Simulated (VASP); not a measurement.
# BaAlGeH (P3m1) in VASP: further runs

BaAlGeH is run at these levels: PBEsol; tasks: single point.

All numbers are computed with VASP 6.6.1; they aren't measurements. Logs are shortened: lines on timing, memory, paths and dates and some standing lists are left out, and cuts for length are marked.

## (1) The cell of the first run

Symmetry: P3m1, No. 156, trigonal system. The conventional cell has a = 4.307 Å, b = 4.307 Å, c = 5.105 Å, α = 90.00°, β = 90.00°, γ = 120.00°. Ba (site symmetry 3m) has 3 H at 2.56 Å and 3 Ge at 3.40 Å and 3 Al at 3.42 Å within 3.5 Å. Within 2.3 Å of Al (site symmetry 3m) lie 1 H at 1.74 Å. Within 3.5 Å of Ge (site symmetry 3m) lie 3 Al at 2.52 Å and 3 H at 3.30 Å and 3 Ba at 3.40 Å. H (site symmetry 3m) has 1 Al at 1.74 Å within 2.3 Å.

## (2) Single point, PBEsol (in-plane strain -0.005, then relaxed in part)

The input, INCAR:

```
SYSTEM = BaAlGeH
ALGO     = Normal         ! electronic algorithm
EDIFF    = 1E-6           ! SCF threshold, eV
ENCUT    = 500            ! plane-wave cutoff, eV
GGA      = PS             ! functional
GGA_COMPAT= .False.      
ISIF     = 2              ! what is computed and relaxed
ISMEAR   = 0              ! smearing method
LASPH    = .True.         ! aspherical terms in the spheres
LCHARG   = .True.         ! write CHGCAR
LELF     = .True.         ! ELF
LREAL    = .False.        ! projectors in reciprocal space
LVHAR    = .True.       
LWAVE    = .False.        ! write WAVECAR
NBANDS   = 22             ! bands
NELM     = 120            ! most SCF steps
PREC     = Accurate       ! precision mode
SIGMA    = 0.01           ! smearing width, eV
```

The input, KPOINTS:

```
k-points
0
Gamma
  6 6 4
  0 0 0
```

The input, POSCAR:

```
BaAlGeH
1.0
    4.3073189676      0.0000000000      0.0000000000
   -2.1536594838      3.7302476481      0.0000000000
    0.0000000000      0.0000000000      5.1047806405
Ba Al Ge H
1 1 1 1
Direct
    0.0000000000      0.0000000000     -0.0021367620
    0.6666666667      0.3333333333      0.5368482238
    0.3333333333      0.6666666667      0.4522527524
    0.6666666667      0.3333333333      0.8779357858
```

Potentials or basis: VASP PAW PBE potentials, release 64 (Ba_sv, Al, Ge_d, H).

Launch:

```bash
$ cat potpaw_PBE.64/Ba_sv/POTCAR potpaw_PBE.64/Al/POTCAR potpaw_PBE.64/Ge_d/POTCAR potpaw_PBE.64/H/POTCAR > POTCAR
$ mpirun -np 1 vasp_std > vasp.out
```

OUTCAR:

```text
SYSTEM = BaAlGeH
   EDIFF = 1E-6
   ENCUT = 500
   GGA = PS
   ISIF = 2
   ISMEAR = 0
   LASPH = .True.
   LREAL = .False.
   NELM = 120
   PREC = Accurate

 ion  position               nearest neighbor table
   1  0.000  0.000  0.998-   4 2.56   4 2.56   4 2.56   3 3.40   3 3.40   3 3.40   2 3.42   2 3.42
                             2 3.42   2 3.71   2 3.71   2 3.71   3 3.73   3 3.73   3 3.73
   2  0.667  0.333  0.537-   4 1.74   3 2.52   3 2.52   3 2.52   1 3.42   1 3.42   1 3.42   1 3.71
                             1 3.71   1 3.71
   3  0.333  0.667  0.452-   2 2.52   2 2.52   2 2.52   1 3.40   1 3.40   1 3.40   1 3.73   1 3.73
                             1 3.73
   4  0.667  0.333  0.878-   2 1.74   1 2.56   1 2.56   1 2.56

  LATTYP: Found a hexagonal cell.
 ALAT       =     4.3073189676
 C/A-ratio  =     1.1851410771

  Lattice vectors:

 A1 = (   4.3073189676,   0.0000000000,   0.0000000000)
 A2 = (  -2.1536594838,   3.7302476481,   0.0000000000)
 A3 = (   0.0000000000,   0.0000000000,   5.1047806405)

Analysis of symmetry for initial positions (statically):
=====================================================================
 Subroutine PRICEL returns:
 Original cell was already a primitive cell.

 Routine SETGRP: Setting up the symmetry group for a
 hexagonal supercell.

 Subroutine GETGRP returns: Found  6 space group operations
 (whereof  6 operations were pure point group operations)
 out of a pool of 24 trial point group operations.

The static configuration has the point symmetry C_3v.

Analysis of symmetry for dynamics (positions and initial velocities):
=====================================================================
 Subroutine PRICEL returns:
 Original cell was already a primitive cell.

 Routine SETGRP: Setting up the symmetry group for a
 hexagonal supercell.

 Subroutine GETGRP returns: Found  6 space group operations
 (whereof  6 operations were pure point group operations)
 out of a pool of 24 trial point group operations.

The dynamic configuration has the point symmetry C_3v.

 Subroutine INISYM returns: Found  6 space group operations
 (whereof  6 operations are pure point group operations),
 and found     1 'primitive' translations

----------------------------------------------------------------------------------------

                                     Primitive cell

  volume of cell :      82.0204

  direct lattice vectors                    reciprocal lattice vectors
     4.307318968  0.000000000  0.000000000     0.232162978  0.134039358  0.000000000
    -2.153659484  3.730247648  0.000000000     0.000000000  0.268078716  0.000000000
     0.000000000  0.000000000  5.104780640     0.000000000  0.000000000  0.195894803

  length of vectors
     4.307318968  4.307318968  5.104780640     0.268078716  0.268078716  0.195894803

  position of ions in fractional coordinates (direct lattice)
     0.000000000  0.000000000  0.997863238
     0.666666667  0.333333333  0.536848224
     0.333333333  0.666666667  0.452252752
     0.666666667  0.333333333  0.877935786

  ion indices of the primitive-cell ions
   primitive index   ion index
                 1           1
                 2           2
                 3           3
                 4           4

----------------------------------------------------------------------------------------

 KPOINTS: k-points

Automatic generation of k-mesh.
 Grid dimensions read from file:
 generate k-points for:    6    6    4

 Generating k-lattice:

  Cartesian coordinates                     Fractional coordinates (reciprocal lattice)
     0.038693830  0.022339893  0.000000000     0.166666667  0.000000000  0.000000000
     0.000000000  0.044679786  0.000000000     0.000000000  0.166666667  0.000000000
     0.000000000  0.000000000  0.048973701     0.000000000  0.000000000  0.250000000

  Length of vectors
     0.044679786  0.044679786  0.048973701

  Shift w.r.t. Gamma in fractional coordinates (k-lattice)
     0.000000000  0.000000000  0.000000000

 Subroutine IBZKPT returns following result:
 ===========================================

 Found     24 irreducible k-points:

 Following reciprocal coordinates:
            Coordinates               Weight
  0.000000  0.000000  0.000000      1.000000
  0.166667 -0.000000  0.000000      6.000000
  0.333333  0.000000  0.000000      6.000000
  0.500000  0.000000  0.000000      3.000000
  0.166667  0.166667  0.000000      6.000000
  0.333333  0.166667  0.000000     12.000000
[... 16 lines left out ...]
  0.333333  0.166667  0.500000     12.000000
  0.333333  0.333333  0.500000      2.000000
   k-points           NKPTS =     24   k-points in BZ     NKDIM =     24   number of bands    NBANDS=     22
   number of dos      NEDOS =    301   number of ions     NIONS =      4
   total plane-waves  NPLWV =  40960
   dimension x,y,z NGX =    32 NGY =   32 NGZ =   40
   dimension x,y,z NGXF=    64 NGYF=   64 NGZF=   80
   ions per type =               1   1   1   1
   NGX,Y,Z   is equivalent  to a cutoff of  12.35, 12.35, 13.03 a.u.
   NGXF,Y,Z  is equivalent  to a cutoff of  24.70, 24.70, 26.05 a.u.
 SYSTEM =  BaAlGeH
   PREC   = accura    normal or accurate (medium, high low for compatibility)
   ISTART =      0    job   : 0-new  1-cont  2-samecut
   ICHARG =      2    charge: 1-file 2-atom 10-const
   ISPIN  =      1    spin polarized calculation?
   LNONCOLLINEAR =      F non collinear calculations
   LSORBIT =      F    spin-orbit coupling
   LASPH  =      T    aspherical Exc in radial PAW
   ENCUT  =  500.0 eV  36.75 Ry    6.06 a.u.   7.85  7.85  9.31*2*pi/ulx,y,z
   NELM   =    120;   NELMIN=  2; NELMDL= -5     # of ELM steps
   EDIFF  = 0.1E-05   stopping-criterion for ELM
   LREAL  =      F    real-space projection
   EDIFFG = 0.1E-04   stopping-criterion for IOM
   NSW    =      0    number of steps for IOM
   IBRION =     -1    ionic relax: 0-MD 1-quasi-New 2-CG
   NFREE  =      0    steps in history (QN), initial steepest desc. (CG)
   ISIF   =      2    stress and relaxation
   ISYM   =      2    0-nonsym 1-usesym 2-fastsym
   POTIM  = 0.5000    time-step for ionic-motion
   TEBEG  =    0.0;   TEEND  =   0.0 temperature during run
   PSTRESS=    0.0 pullay stress
   NELECT =      28.0000    total number of electrons
   NUPDOWN=      -1.0000    fix difference up-down
   EMIN   =  10.00;   EMAX   =-10.00  energy-range for DOS
   EFERMI =   0.00;   METHOD = LEGACY
   ISMEAR =     0;   SIGMA  =   0.01  broadening in eV -4-tet -1-fermi 0-gaus
   EFERMI_NEDOS =   21; number of points for ismear=-14 and -15
   IALGO  =     38    algorithm
   IMIX   =      4    mixing-type and parameters
     AMIX     =   0.40;   BMIX     =  1.00
     AMIX_MAG =   1.60;   BMIX_MAG =  1.00
  volume/ion in A,a.u.               =      20.51       138.38
  Fermi-wavevector in a.u.,A,eV,Ry     =   1.144160  2.162150 17.811428  1.309103
  Thomas-Fermi vector in A             =   2.280853
   LORBIT       =      0    0 simple, 1 ext, 2 COOP (PROOUT), +10 PAW based schemes
   GGA     = PS    functional components
   LHFCALC =     F    Hartree Fock is set to
   AEXX    =    0.0000 exact exchange contribution
   IVDW    =     0    specifies the selected vdW correction
   LEPSILON=     F    determine dielectric tensor
   LRPA    =     F    only Hartree local field effects (RPA)
 non-spin polarized calculation
 Gauss-broadening in eV      SIGMA  =   0.01
  energy-cutoff  :      500.00
  volume of cell :       82.02
 maximum number of plane-waves:      2095
   NGX = 15   NGY = 15   NGZ = 19

 number of electron      28.0000000 magnetization

 Free energy of the ion-electron system (eV)
  ---------------------------------------------------
  ext. energy  EPLUGINS =         0.00000000
  ---------------------------------------------------
  free energy    TOTEN  =       -16.62621483 eV

  energy without entropy =      -16.62621483  energy(sigma->0) =      -16.62621483

 E-fermi :   3.9785     XC(G=0):  -9.7154

 val. band max:        3.8309814375   @ k =   0.0000   0.0000   0.5000
 cond. band min:       4.5875323614   @ k =   0.5000   0.0000   0.0000
 fundamental gap:      0.7565509239
 Fermi energy:         3.9784669225

 k-point     1 :       0.0000    0.0000    0.0000
  band No.  band energies     occupation
      1     -23.3748      2.00000
      2     -19.5173      2.00000
      3     -19.5173      2.00000
      4     -19.4778      2.00000
      5     -19.4778      2.00000
      6     -19.4763      2.00000
[... 14 lines left out ...]
     21       8.3053      0.00000
     22       8.4598      0.00000

 k-point     2 :       0.1667   -0.0000    0.0000
  band No.  band energies     occupation
      1     -23.3612      2.00000
      2     -19.5173      2.00000
      3     -19.5164      2.00000
      4     -19.4782      2.00000
      5     -19.4779      2.00000
      6     -19.4757      2.00000
[... 14 lines left out ...]
     21       9.1471      0.00000
     22       9.3115      0.00000

 k-point     3 :       0.3333    0.0000    0.0000
  band No.  band energies     occupation
      1     -23.3336      2.00000
      2     -19.5175      2.00000
      3     -19.5147      2.00000
      4     -19.4789      2.00000
      5     -19.4780      2.00000
      6     -19.4747      2.00000
[... 14 lines left out ...]
     21      10.8581      0.00000
     22      11.4677      0.00000
[... 476 lines left out ...]
 k-point    23 :       0.3333    0.1667    0.5000
  band No.  band energies     occupation
      1     -23.3166      2.00000
      2     -19.5171      2.00000
      3     -19.5145      2.00000
      4     -19.4787      2.00000
      5     -19.4778      2.00000
      6     -19.4738      2.00000
[... 14 lines left out ...]
     21      10.3133      0.00000
     22      10.4898      0.00000

 k-point    24 :       0.3333    0.3333    0.5000
  band No.  band energies     occupation
      1     -23.3098      2.00000
      2     -19.5161      2.00000
      3     -19.5150      2.00000
      4     -19.4790      2.00000
      5     -19.4776      2.00000
      6     -19.4736      2.00000
[... 14 lines left out ...]
     21       9.3199      0.00000
     22      10.2404      0.00000

------------------------ aborting loop because EDIFF is reached ----------------------------------------

  FORCE on cell =-STRESS in cart. coord.  units (eV):
  Direction    XX          YY          ZZ          XY          YZ          ZX
  --------------------------------------------------------------------------------------
  -------------------------------------------------------------------------------------
  Total        0.6319210      0.6319210      0.2256554     -0.0000000      0.0000000      0.0000000
  in kB       12.3438772     12.3438772      4.4079287     -0.0000000      0.0000000      0.0000000
  external PRESSURE =       9.6985610 kB  Pullay stress =       0.0000000 kB

 VOLUME and BASIS-vectors are now :
 -----------------------------------------------------------------------------
  energy-cutoff  :      500.00
  volume of cell :       82.02
      direct lattice vectors                 reciprocal lattice vectors
     4.307318968  0.000000000  0.000000000     0.232162978  0.134039358  0.000000000
    -2.153659484  3.730247648  0.000000000     0.000000000  0.268078716  0.000000000
     0.000000000  0.000000000  5.104780640     0.000000000  0.000000000  0.195894803

 POSITION                                       TOTAL-FORCE (eV/Angst)
 -----------------------------------------------------------------------------------
      0.00000      0.00000      5.09387         0.000000      0.000000      0.000987
      2.15366      1.24342      2.74049        -0.000000      0.000000     -0.016378
     -0.00000      2.48683      2.30865         0.000000     -0.000000      0.033034
      2.15366      1.24342      4.48167         0.000000      0.000000     -0.017644
 -----------------------------------------------------------------------------------
    total drift:                                0.000002     -0.000002     -0.000427

  FREE ENERGIE OF THE ION-ELECTRON SYSTEM (eV)
  ---------------------------------------------------
  free  energy   TOTEN  =       -16.6262148335 eV

  energy  without entropy=      -16.6262148335  energy(sigma->0) =      -16.62621483
```

Run time: 46 s. Hardware: 1 thread of Intel Xeon 8481C, shared host; peak memory 0.22 GiB.

What came out:

```yaml
Free_energy: -16.6262 eV
Pressure: 1.0 GPa
Largest_force: 0.033 eV/Å
Band_gap_on_the_k_mesh: 0.76 eV (least direct gap 1.36 eV)
```

Forces in eV/Å, atoms in the order of the input:
```
Ba   0.000  0.000  0.001
Al   0.000  0.000 -0.016
Ge   0.000  0.000  0.033
H    0.000  0.000 -0.018
```

Stress tensor (GPa, compression positive):
```
1.23 0.00 0.00
0.00 1.23 0.00
0.00 0.00 0.44
```

Levels at points of the mesh, in eV from the valence-band top:
```tsv
k point	band 11	band 12	band 13	band 14	band 15	band 16	band 17	band 18
(0.00, 0.00, 0.00)	-4.28	-0.83	-0.57	-0.57	1.14	3.31	3.31	4.37
(0.50, 0.00, 0.00)	-5.91	-3.13	-1.19	-0.66	0.76	2.44	3.03	3.59
(0.00, 0.00, 0.50)	-5.36	-0.15	-0.15	0.00	1.41	1.83	1.83	2.57
(0.50, 0.00, 0.50)	-5.36	-3.38	-1.77	-0.85	1.68	3.60	4.33	5.47
```

Caveat: the cell differs from its parent crystal (in-plane strain -0.005, then relaxed in part); the PAW data sets were made with another functional, which shifts forces and pressure a little; spin-orbit coupling is left out, which moves the levels of the heavy elements. A k mesh can miss the band edges.

## (3) Single point, PBEsol (in-plane strain -0.01)

The input, INCAR:

```
SYSTEM = BaAlGeH
PREC = Accurate
ENCUT = 500
EDIFF = 1E-6
ISMEAR = 0
SIGMA = 0.01
LREAL = .FALSE.
LASPH = .TRUE.
NELM = 120
ALGO = Normal
ISIF = 2
LWAVE = .FALSE.
LCHARG = .TRUE.
GGA = PS
LELF = .TRUE.
LVHAR = .TRUE.
NBANDS = 22
GGA_COMPAT = .FALSE.
```

The input, KPOINTS:

```
regular mesh
0
G
  6 6 4
  0 0 0
```

The input, POSCAR:

```
BaAlGeH
1.0
    4.2856741487      0.0000000000      0.0000000000
   -2.1428370743      3.7115026851      0.0000000000
    0.0000000000      0.0000000000      5.1223060295
Ba Al Ge H
1 1 1 1
Direct
    0.0000000000      0.0000000000     -0.0023493184
    0.6666666667      0.3333333333      0.5366457066
    0.3333333333      0.6666666667      0.4517956788
    0.6666666667      0.3333333333      0.8788079331
```

Potentials or basis: VASP PAW PBE potentials, release 64 (Ba_sv, Al, Ge_d, H).

Launch:

```bash
$ cat potpaw_PBE.64/Ba_sv/POTCAR potpaw_PBE.64/Al/POTCAR potpaw_PBE.64/Ge_d/POTCAR potpaw_PBE.64/H/POTCAR > POTCAR
$ mpirun -np 1 vasp_std > vasp.out
```

Run time: 34 s. Hardware: 1 thread of Intel Xeon 8481C, shared host; peak memory 0.22 GiB.

The run converged. Its results:

| Item | Value |
| --- | --- |
| Free energy | -16.6181 eV |
| Pressure | 1.4 GPa |
| Largest force | 0.080 eV/Å |
| Band gap on the k mesh | 0.78 eV (least direct gap 1.38 eV) |

Forces in eV/Å, atoms in the order of the input:
```
Ba   0.000  0.000 -0.001
Al   0.000  0.000  0.040
Ge   0.000  0.000  0.041
H    0.000  0.000 -0.080
```

Stress tensor (GPa, compression positive):
```
2.01 0.00 0.00
0.00 2.01 0.00
0.00 0.00 0.32
```

Levels at points of the mesh, in eV from the valence-band top:
```csv
k point,band 10,band 11,band 12,band 13,band 14,band 15,band 16,band 17,band 18,band 19
"(0.00, 0.00, 0.00)",-9.48,-4.26,-0.86,-0.54,-0.54,1.22,3.34,3.34,4.40,4.40
"(0.50, 0.00, 0.00)",-7.69,-5.89,-3.15,-1.18,-0.68,0.78,2.44,3.04,3.60,5.90
"(0.00, 0.00, 0.50)",-8.49,-5.35,-0.12,-0.12,0.00,1.49,1.87,1.87,2.60,2.60
"(0.50, 0.00, 0.50)",-8.04,-5.34,-3.38,-1.75,-0.84,1.71,3.55,4.28,5.51,6.09
```

Caveat: the cell differs from its parent crystal (in-plane strain -0.01); the PAW data sets were made with another functional, which shifts forces and pressure a little; spin-orbit coupling is left out, which moves the levels of the heavy elements.

## (4) Single point, PBEsol

This run uses another cell than the first one, of 20.66 Å³/atom.

Edit INCAR of step 3 so:

```diff
@@ -12,6 +12,4 @@
 LWAVE = .FALSE.
-LCHARG = .TRUE.
+LCHARG = .FALSE.
 GGA = PS
-LELF = .TRUE.
-LVHAR = .TRUE.
 NBANDS = 22
```

KPOINTS is that of step 3.

The input, POSCAR:

```
BaAlGeH
1.0
    4.3289637865      0.0000000000      0.0000000000
   -2.1644818933      3.7489926112      0.0000000000
    0.0000000000      0.0000000000      5.0917554966
Ba Al Ge H
1 1 1 1
Direct
    0.0000000000      0.0000000000     -0.0023493184
    0.6666666667      0.3333333333      0.5366457066
    0.3333333333      0.6666666667      0.4517956788
    0.6666666667      0.3333333333      0.8788079331
```

Launch:

```bash
$ cat potpaw_PBE.64/Ba_sv/POTCAR potpaw_PBE.64/Al/POTCAR potpaw_PBE.64/Ge_d/POTCAR potpaw_PBE.64/H/POTCAR > POTCAR
$ mpirun -np 1 vasp_std > vasp.out
```

Wall time 32 s (1 thread of Intel Xeon 8481C, shared host); peak memory 0.22 GiB.

It converged, with:

| Property | Result |
| --- | --- |
| Free energy | -16.6301 eV |
| Pressure | 0.4 GPa |
| Largest force | 0.040 eV/Å |
| Band gap on the k mesh | 0.73 eV (least direct gap 1.32 eV) |

Forces on the atoms (eV/Å):
```
Ba   0.000  0.000  0.002
Al   0.000  0.000 -0.018
Ge   0.000  0.000  0.040
H    0.000  0.000 -0.024
```

Stress tensor (GPa, compression positive):
```
0.47 0.00 0.00
0.00 0.47 0.00
0.00 0.00 0.31
```

Levels at points of the mesh, in eV from the valence-band top:
| k point | band 11 | band 12 | band 13 | band 14 | band 15 | band 16 | band 17 | band 18 |
| --- | --- | --- | --- | --- | --- | --- | --- | --- |
| (0.00, 0.00, 0.00) | -4.28 | -0.81 | -0.60 | -0.60 | 1.07 | 3.27 | 3.27 | 4.33 |
| (0.50, 0.00, 0.00) | -5.91 | -3.11 | -1.20 | -0.64 | 0.73 | 2.42 | 3.01 | 3.56 |
| (0.00, 0.00, 0.50) | -5.35 | -0.18 | -0.18 | 0.00 | 1.32 | 1.78 | 1.78 | 2.54 |
| (0.50, 0.00, 0.50) | -5.36 | -3.39 | -1.78 | -0.86 | 1.65 | 3.63 | 4.37 | 5.43 |

Caveat: the PAW data sets were made with another functional, which shifts forces and pressure a little; spin-orbit coupling is left out, which moves the levels of the heavy elements. A k mesh can miss the band edges.

## (5) Summary

| cell | gap on the mesh (eV) | pressure (GPa) | largest force (eV/Å) |
| --- | --- | --- | --- |
| a = 4.307, b = 4.307, c = 5.105 Å, angles 90.0, 90.0, 120.0°, 4 atoms, atomic positions A | 0.76 | 1.0 | 0.03 |
| a = 4.286, b = 4.286, c = 5.122 Å, angles 90.0, 90.0, 120.0°, 4 atoms, atomic positions B | 0.78 | 1.4 | 0.08 |
| a = 4.329, b = 4.329, c = 5.092 Å, angles 90.0, 90.0, 120.0°, 4 atoms, atomic positions B | 0.73 | 0.4 | 0.04 |

Alike in all rows: task single point; level PBEsol; potentials or basis VASP PAW PBE potentials, release 64 (Ba_sv, Al, Ge_d, H); no spin polarisation; k mesh 6 × 6 × 4; cutoff (eV) 500; smearing gaussian 0.01 eV.

Caveats: the PAW data sets were made with another functional, which shifts forces and pressure a little; spin-orbit coupling is left out, which moves the levels of the heavy elements.

Absolute energies hang on the potentials; compare differences alone.
